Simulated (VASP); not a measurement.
# ZnGeAs2 (I-42d) in VASP: single point with PBEsol

Aim: the single point of ZnGeAs2 with PBEsol.

Everything below comes from runs of VASP 6.6.1. Logs are shortened: lines on timing, memory, paths and dates and some standing lists are left out, and cuts for length are marked.

### Step 1. The cell of the first run

The structure is tetragonal, space group I-42d (No. 122). The conventional cell has a = 5.541 Å, b = 5.541 Å, c = 10.953 Å, α = 90.00°, β = 90.00°, γ = 90.00°. Within 3.1 Å of Zn (site symmetry -4) lie 4 As at 2.38 Å. Within 3.2 Å of Ge (site symmetry -4) lie 4 As at 2.40 Å. Within 3.1 Å of As (site symmetry 2) lie 2 Zn at 2.38 Å and 2 Ge at 2.40 Å.

### Step 2. Single point, PBEsol (21.02 Å³/atom)

The input, INCAR:

```
PREC = Accurate
ENCUT = 520
EDIFF = 1E-6
ISMEAR = 0
SIGMA = 0.01
LREAL = False
LASPH = True
NELM = 80
ALGO = Normal
ISIF = 2
LWAVE = False
LCHARG = True
GGA = PS
LELF = True
LVHAR = True
NBANDS = 46
```

The input, KPOINTS:

```
regular mesh
0
Gamma
  10 10 10
```

The input, POSCAR:

```
ZnGeAs2
1.0
   -2.7705458409      2.7705458409      5.4764229132
    2.7705458409     -2.7705458409      5.4764229132
    2.7705458409      2.7705458409     -5.4764229132
Zn Ge As
2 2 4
Direct
    0.0000000000      0.0000000000      0.0000000000
    0.7500000000      0.2500000000      0.5000000000
    0.5000000000      0.5000000000      0.0000000000
    0.2500000000      0.7500000000      0.5000000000
    0.3750000000      0.3726891040      0.4976891040
    0.6273108960      0.1250000000      1.0023108960
    0.8750000000      0.8773108960      0.5023108960
    0.1226891040      0.6250000000     -0.0023108960
```

Potentials or basis: VASP PAW PBE potentials, release 64 (Zn, Ge_d, As).

The run is started by

```console
$ cat potpaw_PBE.64/Zn/POTCAR potpaw_PBE.64/Ge_d/POTCAR potpaw_PBE.64/As/POTCAR > POTCAR
$ mpirun -np 1 vasp_std > vasp.out
```

OUTCAR:

```text
PREC = Accurate
   ENCUT = 520
   EDIFF = 1E-6
   ISMEAR = 0
   LREAL = False
   LASPH = True
   NELM = 80
   ISIF = 2
   GGA = PS

 ion  position               nearest neighbor table
   1  0.000  0.000  0.000-   5 2.38   8 2.38   7 2.38   6 2.38
   2  0.750  0.250  0.500-   5 2.38   8 2.38   7 2.38   6 2.38
   3  0.500  0.500  0.000-   8 2.40   6 2.40   7 2.40   5 2.40
   4  0.250  0.750  0.500-   5 2.40   6 2.40   7 2.40   8 2.40
   5  0.375  0.373  0.498-   1 2.38   2 2.38   4 2.40   3 2.40
   6  0.627  0.125  0.002-   1 2.38   2 2.38   3 2.40   4 2.40
   7  0.875  0.877  0.502-   1 2.38   2 2.38   4 2.40   3 2.40
   8  0.123  0.625  0.998-   1 2.38   2 2.38   3 2.40   4 2.40

  LATTYP: Found a body centered tetragonal cell.
 ALAT       =     5.5410916818
 C/A-ratio  =     1.9766584737

  Lattice vectors:

 A1 = (  -2.7705458409,   2.7705458409,   5.4764229132)
 A2 = (   2.7705458409,  -2.7705458409,   5.4764229132)
 A3 = (   2.7705458409,   2.7705458409,  -5.4764229132)

Analysis of symmetry for initial positions (statically):
=====================================================================
 Subroutine PRICEL returns:
 Original cell was already a primitive cell.

 Routine SETGRP: Setting up the symmetry group for a
 body centered tetragonal supercell.

 Subroutine GETGRP returns: Found  8 space group operations
 (whereof  4 operations were pure point group operations)
 out of a pool of 16 trial point group operations.

The static configuration has the point symmetry S_4 .
 The point group associated with its full space group is D_2d.

Analysis of symmetry for dynamics (positions and initial velocities):
=====================================================================
 Subroutine PRICEL returns:
 Original cell was already a primitive cell.

 Routine SETGRP: Setting up the symmetry group for a
 body centered tetragonal supercell.

 Subroutine GETGRP returns: Found  8 space group operations
 (whereof  4 operations were pure point group operations)
 out of a pool of 16 trial point group operations.

The dynamic configuration has the point symmetry S_4 .
 The point group associated with its full space group is D_2d.

 Subroutine INISYM returns: Found  8 space group operations
 (whereof  4 operations are pure point group operations),
 and found     1 'primitive' translations

----------------------------------------------------------------------------------------
[... 110 lines left out ...]
   NFREE  =      0    steps in history (QN), initial steepest desc. (CG)
   ISIF   =      2    stress and relaxation
   ISYM   =      2    0-nonsym 1-usesym 2-fastsym
   POTIM  = 0.5000    time-step for ionic-motion
   TEBEG  =    0.0;   TEEND  =   0.0 temperature during run
   PSTRESS=    0.0 pullay stress
   NELECT =      72.0000    total number of electrons
   NUPDOWN=      -1.0000    fix difference up-down
   EMIN   =  10.00;   EMAX   =-10.00  energy-range for DOS
   EFERMI =   0.00;   METHOD = LEGACY
   ISMEAR =     0;   SIGMA  =   0.01  broadening in eV -4-tet -1-fermi 0-gaus
   EFERMI_NEDOS =   21; number of points for ismear=-14 and -15
   IALGO  =     38    algorithm
   IMIX   =      4    mixing-type and parameters
     AMIX     =   0.40;   BMIX     =  1.00
     AMIX_MAG =   1.60;   BMIX_MAG =  1.00
  volume/ion in A,a.u.               =      21.02       141.84
  Fermi-wavevector in a.u.,A,eV,Ry     =   1.233928  2.331786 20.715932  1.522578
  Thomas-Fermi vector in A             =   2.368639
   LORBIT       =      0    0 simple, 1 ext, 2 COOP (PROOUT), +10 PAW based schemes
   GGA     = PS    functional components
   LHFCALC =     F    Hartree Fock is set to
   AEXX    =    0.0000 exact exchange contribution
   IVDW    =     0    specifies the selected vdW correction
   LEPSILON=     F    determine dielectric tensor
   LRPA    =     F    only Hartree local field effects (RPA)
 non-spin polarized calculation
 Gauss-broadening in eV      SIGMA  =   0.01
  energy-cutoff  :      520.00
  volume of cell :      168.15
 maximum number of plane-waves:      4557
   NGX = 25   NGY = 25   NGZ = 25

 number of electron      72.0000042 magnetization

 Free energy of the ion-electron system (eV)
  ---------------------------------------------------
  ext. energy  EPLUGINS =         0.00000000
  ---------------------------------------------------
  free energy    TOTEN  =       -34.32895868 eV

  energy without entropy =      -34.32895868  energy(sigma->0) =      -34.32895868

 E-fermi :   4.2415     XC(G=0): -10.0583

 val. band max:        4.1187294260   @ k =   0.0000   0.0000   0.0000
 cond. band min:       4.6701222002   @ k =   0.0000   0.0000   0.0000
 fundamental gap:      0.5513927742
 Fermi energy:         4.2415291677

 k-point     1 :       0.0000    0.0000    0.0000
  band No.  band energies     occupation
      1     -20.9417      2.00000
      2     -20.9408      2.00000
      3     -20.9408      2.00000
      4     -20.9351      2.00000
      5     -20.9301      2.00000
      6     -20.9301      2.00000
[... 1165 lines left out ...]
     45       8.9310      0.00000
     46       9.4787      0.00000

 [... further k-points ...]

------------------------ aborting loop because EDIFF is reached ----------------------------------------

  FORCE on cell =-STRESS in cart. coord.  units (eV):
  Direction    XX          YY          ZZ          XY          YZ          ZX
  --------------------------------------------------------------------------------------
  -------------------------------------------------------------------------------------
  Total        5.4497820      5.4497820      5.4701403      0.0000000     -0.0000000      0.0000000
  in kB       51.9280559     51.9280559     52.1220393      0.0000000     -0.0000000      0.0000000
  external PRESSURE =      51.9927171 kB  Pullay stress =       0.0000000 kB

 VOLUME and BASIS-vectors are now :
 -----------------------------------------------------------------------------
  energy-cutoff  :      520.00
  volume of cell :      168.15
      direct lattice vectors                 reciprocal lattice vectors
    -2.770545841  2.770545841  5.476422913     0.000000000  0.180469853  0.091300473
     2.770545841 -2.770545841  5.476422913     0.180469853  0.000000000  0.091300473
     2.770545841  2.770545841 -5.476422913     0.180469853  0.180469853  0.000000000

 POSITION                                       TOTAL-FORCE (eV/Angst)
 -----------------------------------------------------------------------------------
      0.00000      0.00000      0.00000        -0.000000      0.000000     -0.000000
      0.00000      2.77055      2.73821        -0.000000      0.000000      0.000000
      0.00000      0.00000      5.47642        -0.000000      0.000000      0.000000
      2.77055      0.00000      2.73821         0.000000      0.000000     -0.000000
      1.37247      1.38527      1.36911        -0.008061      0.000000      0.000000
     -1.38527      1.39808      4.10732        -0.000000      0.008061     -0.000000
      1.39808      1.38527      6.84553         0.008061      0.000000     -0.000000
      4.15582      1.37247     -1.36911        -0.000000     -0.008061      0.000000
 -----------------------------------------------------------------------------------
    total drift:                                0.000022      0.000022      0.000013

  FREE ENERGIE OF THE ION-ELECTRON SYSTEM (eV)
  ---------------------------------------------------
  free  energy   TOTEN  =       -34.3289586786 eV

  energy  without entropy=      -34.3289586786  energy(sigma->0) =      -34.32895868
```

OSZICAR:

```text
N       E                     dE             d eps       ncg     rms          rms(c)
DAV:   1     0.690886251224E+03    0.69089E+03   -0.32897E+04 11366   0.282E+03
DAV:   2     0.910784767324E+02   -0.59981E+03   -0.57547E+03  9408   0.811E+02
DAV:   3    -0.274274661023E+02   -0.11851E+03   -0.11636E+03 10126   0.200E+02
DAV:   4    -0.351623645574E+02   -0.77349E+01   -0.76977E+01 11430   0.568E+01
DAV:   5    -0.353219414572E+02   -0.15958E+00   -0.15949E+00 10888   0.904E+00    0.852E+00
DAV:   6    -0.344378997176E+02    0.88404E+00   -0.27719E+00 12568   0.314E+01    0.603E+00
DAV:   7    -0.343487104978E+02    0.89189E-01   -0.12446E+00 11310   0.703E+00    0.241E+00
DAV:   8    -0.343307576945E+02    0.17953E-01   -0.58734E-02 11010   0.139E+00    0.665E-01
DAV:   9    -0.343288248511E+02    0.19328E-02   -0.78036E-03 12528   0.840E-01    0.134E-01
DAV:  10    -0.343288620571E+02   -0.37206E-04   -0.20211E-03 11394   0.423E-01    0.534E-02
DAV:  11    -0.343289389832E+02   -0.76926E-04   -0.27601E-04 11214   0.124E-01    0.274E-02
DAV:  12    -0.343289568100E+02   -0.17827E-04   -0.35447E-05 10568   0.580E-02    0.640E-03
DAV:  13    -0.343289583636E+02   -0.15536E-05   -0.51354E-06 10180   0.264E-02    0.227E-03
DAV:  14    -0.343289586786E+02   -0.31502E-06   -0.93395E-07  6268   0.861E-03
   1 F= -.34328959E+02 E0= -.34328959E+02  d E =-.182300E-70
```

It took 27 min on 1 thread of Oxide Virtual Turin-like, shared host; peak memory 0.79 GiB.

Results:

* Free energy: -34.3290 eV
* Pressure: 5.2 GPa
* Largest force: 0.008 eV/Å
* Band gap on the k mesh: 0.55 eV

Forces on the atoms (eV/Å):
```
Zn   0.000  0.000  0.000
Zn   0.000  0.000  0.000
Ge   0.000  0.000  0.000
Ge   0.000  0.000  0.000
As  -0.008  0.000  0.000
As   0.000  0.008  0.000
As   0.008  0.000  0.000
As   0.000 -0.008  0.000
```

Caveat: the cell stands under pressure; semilocal functionals underestimate gaps, and a narrow one can read as zero; the PAW data sets were made with another functional, which shifts forces and pressure a little. A k mesh can miss the band edges.
